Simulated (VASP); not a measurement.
# PtSe2 (Sudovikovite): phonons from a supercell, part 2 of 3

Aim: the phonon dispersion and thermal properties of PtSe2 (Sudovikovite). The start is a cell from a database of measured crystal structures.

VASP 6.6.1; PBEsol; plane waves and PAW (Pt, Se).

So far. Step 2 (Relax the host): The run ended after 13 ionic steps, 0.025 eV below its first step, once forces and stress met EDIFFG = -0.02. The relaxed cell has a = 3.755, c = 4.865 Å (conventional setting).

The database entry behind the starting cell has ideal inner coordinates that were not refined, so it need not match the best structure at ambient conditions.

## 3. Tight relaxation

Force constants are second derivatives, so residual forces and stress must first be far smaller than in an ordinary relaxation. Mesh or cutoff differ from the step before, as the input shows, which can move the cell too.

Contents of INCAR:

```
SYSTEM = PtSe2
PREC = Accurate
ENCUT = 350
EDIFF = 1E-08
NELM = 120
ISMEAR = 1
SIGMA = 0.2
LREAL = .FALSE.
ALGO = Fast
GGA = PS
NBANDS = 17
LASPH = .TRUE.
LORBIT = 11
LWAVE = .FALSE.
LCHARG = .FALSE.
KPAR = 4
IBRION = 1
NSW = 30
ISIF = 3
EDIFFG = -0.002
POTIM = 0.4
```

Contents of POSCAR:

```
PtSe2
1.0
    3.7546383104      0.0000000000      0.0000000000
   -1.8773191552      3.2516121588      0.0000000000
    0.0000000000      0.0000000000      4.8653305636
Pt Se
1 2
Direct
    0.0000000000      0.0000000000      0.0000000000
    0.6666666667      0.3333333333      0.7381884465
    0.3333333333      0.6666666667      0.2618115535
```

Contents of KPOINTS:

```
Automatic mesh
0
Gamma
10 10 7
0 0 0
```

Potentials, in the order of the species: Pt and Se (PBE family, release 64).

The run is started by

```sh
$ mpirun -np 4 vasp_std
```

The program printed:

```text
[banner, memory and clock lines left out]
running    4 mpi-ranks, on    1 nodes
 distrk:  each k-point on    1 cores,    4 groups
 distr:  one band on    1 cores,    1 groups

 POSCAR found type information on POSCAR PtSe
 POSCAR found :  2 types and       3 ions
 [... a notice as in an earlier step ...]

 LDA part: xc-table for (Slater+PW92), standard interpolation
 POSCAR, INCAR and KPOINTS ok, starting setup
 FFT: planning ... GRIDC
 FFT: planning ... GRID_SOFT
 FFT: planning ... GRID
 WAVECAR not read
 entering main loop
       N       E                     dE             d eps       ncg     rms          rms(c)
DAV:   1     0.779068510023E+02    0.77907E+02   -0.81137E+03  2912   0.816E+02
DAV:   2    -0.135671266202E+02   -0.91474E+02   -0.89049E+02  3492   0.183E+02
DAV:   3    -0.167083784932E+02   -0.31413E+01   -0.31039E+01  3249   0.345E+01
DAV:   4    -0.167307382957E+02   -0.22360E-01   -0.22349E-01  3550   0.305E+00
DAV:   5    -0.167309501937E+02   -0.21190E-03   -0.21189E-03  3340   0.293E-01    0.127E+01
RMM:   6    -0.161595269036E+02    0.57142E+00   -0.34201E+00  2720   0.109E+01    0.754E+00
RMM:   7    -0.159313327020E+02    0.22819E+00   -0.39378E-01  2720   0.394E+00    0.395E+00
RMM:   8    -0.159080730069E+02    0.23260E-01   -0.39217E-02  2720   0.127E+00    0.597E-01
RMM:   9    -0.159058576051E+02    0.22154E-02   -0.62734E-03  2721   0.541E-01    0.153E-01
RMM:  10    -0.159058022496E+02    0.55356E-04   -0.10273E-03  2720   0.219E-01    0.558E-02
RMM:  11    -0.159058157395E+02   -0.13490E-04   -0.26090E-04  2743   0.104E-01    0.269E-02
RMM:  12    -0.159058168562E+02   -0.11167E-05   -0.45528E-05  2736   0.457E-02    0.110E-02
RMM:  13    -0.159058174551E+02   -0.59888E-06   -0.11305E-05  2747   0.206E-02    0.647E-03
RMM:  14    -0.159058171012E+02    0.35389E-06   -0.29277E-06  2757   0.115E-02    0.111E-03
RMM:  15    -0.159058171537E+02   -0.52504E-07   -0.67504E-07  2756   0.486E-03    0.151E-03
RMM:  16    -0.159058171054E+02    0.48313E-07   -0.13645E-07  2562   0.243E-03    0.596E-04
RMM:  17    -0.159058171344E+02   -0.28997E-07   -0.43914E-08  2144   0.118E-03    0.609E-04
RMM:  18    -0.159058171360E+02   -0.15680E-08   -0.79344E-09  1756   0.538E-04
   1 F= -.15905817E+02 E0= -.15906001E+02  d E =-.159058E+02
 BRION: g(F)=  0.510E-04 g(S)=  0.190E-03
 bond charge predicted
       N       E                     dE             d eps       ncg     rms          rms(c)
DAV:   1    -0.159062582572E+02   -0.44112E-03   -0.12096E-02  3061   0.722E-01    0.769E-02
RMM:   2    -0.159060602314E+02    0.19803E-03   -0.46825E-04  2720   0.123E-01    0.470E-02
RMM:   3    -0.159060205047E+02    0.39727E-04   -0.10150E-04  2720   0.636E-02    0.212E-02
RMM:   4    -0.159060083843E+02    0.12120E-04   -0.42233E-05  2720   0.336E-02    0.846E-03
RMM:   5    -0.159060083352E+02    0.49016E-07   -0.37208E-06  2720   0.125E-02    0.177E-03
RMM:   6    -0.159060084230E+02   -0.87741E-07   -0.65587E-07  2720   0.465E-03    0.109E-03
RMM:   7    -0.159060084205E+02    0.24334E-08   -0.90950E-08  2512   0.180E-03
   2 F= -.15906008E+02 E0= -.15906193E+02  d E =-.191285E-03
[...]
3 F= -.15906114E+02 E0= -.15906303E+02  d E =-.105254E-03
[...]
4 F= -.15906135E+02 E0= -.15906324E+02  d E =-.212800E-04
[...]
5 F= -.15906144E+02 E0= -.15906333E+02  d E =-.857793E-05
 BRION: g(F)=  0.341E-05 g(S)=  0.303E-05 retain N=  1 mean eig= 5.12
 eig:   5.120
 bond charge predicted
       N       E                     dE             d eps       ncg     rms          rms(c)
DAV:   1    -0.159063882700E+02   -0.24474E-03   -0.11660E-02  2737   0.730E-01    0.965E-02
RMM:   2    -0.159062150734E+02    0.17320E-03   -0.90380E-04  2720   0.203E-01    0.501E-02
RMM:   3    -0.159061712889E+02    0.43785E-04   -0.10423E-04  2720   0.693E-02    0.200E-02
RMM:   4    -0.159061612594E+02    0.10030E-04   -0.43911E-05  2720   0.367E-02    0.879E-03
RMM:   5    -0.159061618940E+02   -0.63460E-06   -0.38281E-06  2721   0.124E-02    0.423E-03
RMM:   6    -0.159061620739E+02   -0.17994E-06   -0.60963E-07  2722   0.463E-03    0.155E-03
RMM:   7    -0.159061620926E+02   -0.18716E-07   -0.12416E-07  2700   0.227E-03    0.416E-04
RMM:   8    -0.159061620801E+02    0.12533E-07   -0.29794E-08  2102   0.976E-04    0.242E-04
RMM:   9    -0.159061620762E+02    0.38742E-08   -0.52516E-09  1763   0.431E-04
   6 F= -.15906162E+02 E0= -.15906352E+02  d E =-.185441E-04
 BRION: g(F)=  0.179E-06 g(S)=  0.208E-06 retain N=  1 mean eig= 6.55
 eig:   6.551
 reached required accuracy - stopping structural energy minimisation
```

Run time: 40 s. Hardware: 4 MPI ranks of AMD EPYC 7R43, shared host; peak memory 0.6 GiB; 2.6 min of CPU time.

From OUTCAR (step 3):

```text
  LATTYP: Found a hexagonal cell.
 ALAT       =     3.7546383104
 C/A-ratio  =     1.2958187078

The static configuration has the point symmetry D_3d.

 Found     80 irreducible k-points:

   k-points           NKPTS =     80   k-points in BZ     NKDIM =     80   number of bands    NBANDS=     17

   dimension x,y,z NGX =    24 NGY =   24 NGZ =   30
   dimension x,y,z NGXF=    48 NGYF=   48 NGZF=   60

   ENCUT  =  350.0 eV  25.72 Ry    5.07 a.u.   5.73  5.73  7.42*2*pi/ulx,y,z

   NELECT =      22.0000    total number of electrons

 E-fermi :   6.5956

 k-point     1 :       0.0000    0.0000    0.0000
  band No.  band energies     occupation
    ...
      6       2.7553      2.00000
      7       2.7553      2.00000
      8       4.1400      2.00000
      9       5.5913      2.00000
     10       5.5913      2.00000
     11       7.3824     -0.00000
     12       7.7807     -0.00000
     13       7.7807     -0.00000
     14       9.8536     -0.00000
     15      10.6807      0.00000
    ...

 k-point     2 :       0.1000   -0.0000    0.0000
  band No.  band energies     occupation
    ...
      6       2.6013      2.00000
      7       2.6776      2.00000
      8       3.8944      2.00000
      9       5.1693      2.00000
     10       5.4291      2.00000
     11       6.6795      0.35452
     12       7.9024     -0.00000
     13       8.0883     -0.00000
     14      10.5775     -0.00000
     15      11.3222      0.00000
    ...

  Total       -0.0025787     -0.0025787     -0.0016953      0.0000000      0.0000000      0.0000000
  in kB       -0.0696732     -0.0696732     -0.0458039      0.0000000      0.0000000      0.0000000
  external PRESSURE =      -0.0617167 kB  Pullay stress =       0.0000000 kB

  energy-cutoff  :      350.00
  volume of cell :       59.30
      direct lattice vectors                 reciprocal lattice vectors
     3.761136003  0.000000000  0.000000000     0.265877118  0.153504226 -0.000000000
    -1.880568002  3.257239326  0.000000000    -0.000000000  0.307008451 -0.000000000
     0.000000000  0.000000000  4.840415166    -0.000000000 -0.000000000  0.206593849

 POSITION                                       TOTAL-FORCE (eV/Angst)
 -----------------------------------------------------------------------------------
      0.00000     -0.00000      0.00000         0.000000     -0.000000      0.000000
      1.88057      1.08575      3.57317        -0.000000     -0.000000     -0.001524
     -0.00000      2.17149      1.26725         0.000000      0.000000      0.001524
 -----------------------------------------------------------------------------------
    total drift:                               -0.000000     -0.000000      0.000000

  FREE ENERGIE OF THE ION-ELECTRON SYSTEM (eV)
  ---------------------------------------------------
  free  energy   TOTEN  =       -15.9061620762 eV

  energy  without entropy=      -15.9067311890  energy(sigma->0) =      -15.90635178

 total charge
# of ion       s       p       d       tot
------------------------------------------
    1        0.675   0.689   8.034   9.397
    2        1.489   2.208   0.072   3.769
    3        1.489   2.208   0.072   3.769
--------------------------------------------------
tot          3.653   5.104   8.178  16.935

[... 2 parts as in an earlier step ...]

[... 7 further parts left out ...]
```

Relaxation path:

| step | energy less that of the first step (eV) | largest force (eV/Å) | pressure (GPa) | volume (Å³) |
| --- | --- | --- | --- | --- |
| 1 | 0.0000 | 0.0257 | -0.02 | 59.40 |
| 2 | -0.0002 | 0.0081 | 0.02 | 59.38 |
| 3 | -0.0003 | 0.0030 | -0.11 | 59.42 |
| 4 | -0.0003 | 0.0078 | -0.03 | 59.38 |
| 5 | -0.0003 | 0.0067 | -0.02 | 59.36 |
| 6 | -0.0003 | 0.0015 | -0.01 | 59.30 |

| conventional cell, symmetrised | before | after | change |
| --- | --- | --- | --- |
| a (Å) | 3.755 | 3.761 | +0.2 % |
| b (Å) | 3.755 | 3.761 | +0.2 % |
| c (Å) | 4.865 | 4.840 | -0.5 % |
| volume (Å³/atom) | 19.80 | 19.77 | -0.2 % |

Final coordinates:

```xyz
3
Lattice="3.7611 0.0000 0.0000 -1.8806 3.2572 0.0000 0.0000 0.0000 4.8404" Properties=species:S:1:pos:R:3 pbc="T T T"
Pt    0.0000    0.0000    0.0000
Se    1.8806    1.0857    3.5732
Se    0.0000    2.1715    1.2672
```

This step gave:

```yaml
electronic_cycles: 56
fermi_energy: 6.596 eV
pressure: -0.006172 GPa
```

The run ended after 6 ionic steps, 0.000 eV below its first step, once forces and stress met EDIFFG = -0.002.

## 4. Force constants in the supercell

System of this step: PtSe2 (Sudovikovite). The cell holds 54 atoms: 18 Pt and 36 Se. Its edges and angles: a = 11.283 Å, b = 11.283 Å, c = 9.681 Å, α = 90.0°, β = 90.0°, γ = 120.0°. It derives from PtSe2 (Sudovikovite).

Each independent atom is moved by 0.015 Å both ways; the forces give the force constants out to half the supercell.

Contents of INCAR:

```
SYSTEM = PtSe2
PREC = Accurate
ENCUT = 350
EDIFF = 1E-07
NELM = 120
ISMEAR = 1
SIGMA = 0.2
LREAL = Auto
ALGO = Fast
GGA = PS
NBANDS = 236
LASPH = .TRUE.
LWAVE = .FALSE.
LCHARG = .FALSE.
KPAR = 4
IBRION = 6
NSW = 1
NFREE = 2
POTIM = 0.015
ISIF = 0
ADDGRID = .TRUE.
```

Contents of POSCAR:

```
PtSe2
1.0
   11.2834080093      0.0000000000      0.0000000000
   -5.6417040045      9.7717179771      0.0000000000
    0.0000000000      0.0000000000      9.6808303322
Pt Se
18 36
Direct
    0.0000000000      0.0000000000      0.0000000000
    0.0000000000      0.0000000000      0.5000000000
    0.0000000000      0.3333333333      0.0000000000
    0.0000000000      0.3333333333      0.5000000000
    0.0000000000      0.6666666667      0.0000000000
    0.0000000000      0.6666666667      0.5000000000
    0.3333333333      0.0000000000      0.0000000000
    0.3333333333      0.0000000000      0.5000000000
    0.3333333333      0.3333333333      0.0000000000
    0.3333333333      0.3333333333      0.5000000000
    0.3333333333      0.6666666667      0.0000000000
    0.3333333333      0.6666666667      0.5000000000
    0.6666666667      0.0000000000      0.0000000000
    0.6666666667      0.0000000000      0.5000000000
    0.6666666667      0.3333333333      0.0000000000
    0.6666666667      0.3333333333      0.5000000000
    0.6666666667      0.6666666667      0.0000000000
    0.6666666667      0.6666666667      0.5000000000
    0.2222222222      0.1111111111      0.3690970424
    0.2222222222      0.1111111111      0.8690970424
    0.2222222222      0.4444444444      0.3690970424
    0.2222222222      0.4444444444      0.8690970424
    0.2222222222      0.7777777778      0.3690970424
    0.2222222222      0.7777777778      0.8690970424
    0.5555555556      0.1111111111      0.3690970424
    0.5555555556      0.1111111111      0.8690970424
    0.5555555556      0.4444444444      0.3690970424
    0.5555555556      0.4444444444      0.8690970424
    0.5555555556      0.7777777778      0.3690970424
    0.5555555556      0.7777777778      0.8690970424
    0.8888888889      0.1111111111      0.3690970424
    0.8888888889      0.1111111111      0.8690970424
    0.8888888889      0.4444444444      0.3690970424
    0.8888888889      0.4444444444      0.8690970424
    0.8888888889      0.7777777778      0.3690970424
    0.8888888889      0.7777777778      0.8690970424
    0.1111111111      0.2222222222      0.1309029577
    0.1111111111      0.2222222222      0.6309029576
    0.1111111111      0.5555555556      0.1309029577
    0.1111111111      0.5555555556      0.6309029576
    0.1111111111      0.8888888889      0.1309029577
    0.1111111111      0.8888888889      0.6309029576
    0.4444444444      0.2222222222      0.1309029577
    0.4444444444      0.2222222222      0.6309029576
    0.4444444444      0.5555555556      0.1309029577
    0.4444444444      0.5555555556      0.6309029576
    0.4444444444      0.8888888889      0.1309029577
    0.4444444444      0.8888888889      0.6309029576
    0.7777777778      0.2222222222      0.1309029577
    0.7777777778      0.2222222222      0.6309029576
    0.7777777778      0.5555555556      0.1309029577
    0.7777777778      0.5555555556      0.6309029576
    0.7777777778      0.8888888889      0.1309029577
    0.7777777778      0.8888888889      0.6309029576
```

Contents of KPOINTS:

```
Automatic mesh
0
Gamma
3 3 3
0 0 0
```

The run is started by

```sh
$ mpirun -np 4 vasp_std
```

The program printed:

```text
[banner, memory and clock lines left out]
running    4 mpi-ranks, on    1 nodes
 distrk:  each k-point on    1 cores,    4 groups
 distr:  one band on    1 cores,    1 groups

 POSCAR found type information on POSCAR PtSe
 POSCAR found :  2 types and      54 ions
 [... a notice as in an earlier step ...]

 LDA part: xc-table for (Slater+PW92), standard interpolation
 POSCAR, INCAR and KPOINTS ok, starting setup
 FFT: planning ... GRIDC
 FFT: planning ... GRID_SOFT
 FFT: planning ... GRID
 WAVECAR not read
 entering main loop
       N       E                     dE             d eps       ncg     rms          rms(c)
DAV:   1     0.192206133869E+04    0.19221E+04   -0.14320E+05  3304   0.110E+03
DAV:   2    -0.139900330707E+03   -0.20620E+04   -0.19801E+04  3892   0.242E+02
DAV:   3    -0.296560529401E+03   -0.15666E+03   -0.15084E+03  3736   0.635E+01
DAV:   4    -0.301011419404E+03   -0.44509E+01   -0.43815E+01  3912   0.107E+01
DAV:   5    -0.301131603139E+03   -0.12018E+00   -0.12000E+00  3816   0.159E+00    0.539E+01
RMM:   6    -0.290182557037E+03    0.10949E+02   -0.87511E+01  3304   0.156E+01    0.313E+01
RMM:   7    -0.286787169426E+03    0.33954E+01   -0.11583E+01  3304   0.652E+00    0.149E+01
RMM:   8    -0.286325648136E+03    0.46152E+00   -0.10963E+00  3306   0.194E+00    0.246E+00
RMM:   9    -0.286286529786E+03    0.39118E-01   -0.41204E-01  3348   0.999E-01    0.639E-01
RMM:  10    -0.286291173888E+03   -0.46441E-02   -0.68786E-02  3337   0.469E-01    0.349E-01
RMM:  11    -0.286292600338E+03   -0.14264E-02   -0.33870E-02  3444   0.241E-01    0.192E-01
RMM:  12    -0.286292386873E+03    0.21347E-03   -0.57790E-03  3353   0.121E-01    0.772E-02
RMM:  13    -0.286292542366E+03   -0.15549E-03   -0.18836E-03  3709   0.462E-02    0.250E-02
RMM:  14    -0.286292550274E+03   -0.79081E-05   -0.19960E-04  3365   0.247E-02    0.215E-02
RMM:  15    -0.286292550658E+03   -0.38463E-06   -0.70599E-05  3540   0.125E-02    0.491E-03
RMM:  16    -0.286292553291E+03   -0.26326E-05   -0.17457E-05  3711   0.501E-03    0.124E-02
RMM:  17    -0.286292552040E+03    0.12512E-05   -0.31989E-06  3348   0.259E-03    0.549E-03
RMM:  18    -0.286292551977E+03    0.62377E-07   -0.99470E-07  2955   0.129E-03
   1 F= -.28629255E+03 E0= -.28628902E+03  d E =-.106031E-01
 Found     4 degrees of freedom:
 Finite differences POTIM= 0.01500 DOF=   4
 bond charge predicted
       N       E                     dE             d eps       ncg     rms          rms(c)
DAV:   1    -0.286289256754E+03    0.32953E-02   -0.12250E+00  4788   0.165E+00    0.178E-01
RMM:   2    -0.286290461153E+03   -0.12044E-02   -0.12393E-02  4720   0.261E-01    0.862E-02
RMM:   3    -0.286290578524E+03   -0.11737E-03   -0.18110E-03  4819   0.930E-02    0.497E-02
RMM:   4    -0.286290561200E+03    0.17325E-04   -0.35904E-04  4751   0.380E-02    0.125E-02
RMM:   5    -0.286290568639E+03   -0.74393E-05   -0.96283E-05  5084   0.179E-02    0.656E-03
RMM:   6    -0.286290570008E+03   -0.13687E-05   -0.23285E-05  5228   0.760E-03    0.418E-03
RMM:   7    -0.286290570321E+03   -0.31318E-06   -0.48259E-06  4872   0.346E-03    0.125E-03
RMM:   8    -0.286290570382E+03   -0.60983E-07   -0.10978E-06  4273   0.171E-03    0.108E-03
RMM:   9    -0.286290570404E+03   -0.22304E-07   -0.29555E-07  3132   0.874E-04
   2 F= -.28629057E+03 E0= -.28628704E+03  d E =-.105810E-01
[...]
3 F= -.28629057E+03 E0= -.28628704E+03  d E =-.105808E-01
[...]
4 F= -.28629088E+03 E0= -.28628734E+03  d E =-.106165E-01
[...]
5 F= -.28629088E+03 E0= -.28628734E+03  d E =-.106167E-01
[...]
6 F= -.28629147E+03 E0= -.28628794E+03  d E =-.105882E-01
[...]
7 F= -.28629146E+03 E0= -.28628793E+03  d E =-.105883E-01
[...]
8 F= -.28629152E+03 E0= -.28628788E+03  d E =-.109135E-01
 Finite differences progress:
  Degree of freedom:   4/  4
  Displacement:        1/  2
  Total:               7/  8
 bond charge predicted
       N       E                     dE             d eps       ncg     rms          rms(c)
DAV:   1    -0.286289341501E+03    0.21788E-02   -0.73440E-01  3304   0.126E+00    0.292E-01
RMM:   2    -0.286291244145E+03   -0.19026E-02   -0.24404E-02  3304   0.227E-01    0.108E-01
RMM:   3    -0.286291564350E+03   -0.32021E-03   -0.34924E-03  3509   0.848E-02    0.658E-02
RMM:   4    -0.286291597168E+03   -0.32818E-04   -0.57210E-04  3483   0.329E-02    0.521E-02
RMM:   5    -0.286291589381E+03    0.77865E-05   -0.13276E-04  3320   0.182E-02    0.832E-03
RMM:   6    -0.286291590318E+03   -0.93693E-06   -0.31328E-05  3620   0.753E-03    0.473E-03
RMM:   7    -0.286291590592E+03   -0.27387E-06   -0.60011E-06  3535   0.321E-03    0.306E-03
RMM:   8    -0.286291590648E+03   -0.56520E-07   -0.10517E-06  3097   0.150E-03    0.122E-03
RMM:   9    -0.286291590690E+03   -0.41669E-07   -0.24848E-07  2089   0.756E-04
   9 F= -.28629159E+03 E0= -.28628817E+03  d E =-.102741E-01
 Finite differences progress:
  Degree of freedom:   4/  4
  Displacement:        2/  2
  Total:               8/  8
```

The job ended after 67 min (4 MPI ranks; peak memory 9.7 GiB; 4.4 h of CPU time).

(Part 2 of 3 ends here.)

[Lines on the potential files, build, host, timing and source positions are cut from VASP's logs without a mark.]

[Logs are printed without paths, hosts, clocks, repeated set-up lines and the standing remarks that a program may print on its own settings, such as how far it seeks lower states.]

[Hosts, paths, dates, database ids (printed as entryN), source tags and the programs' standing remarks are cut or masked in the printed files.]

[Runs that stopped without an error message from VASP are left out.]
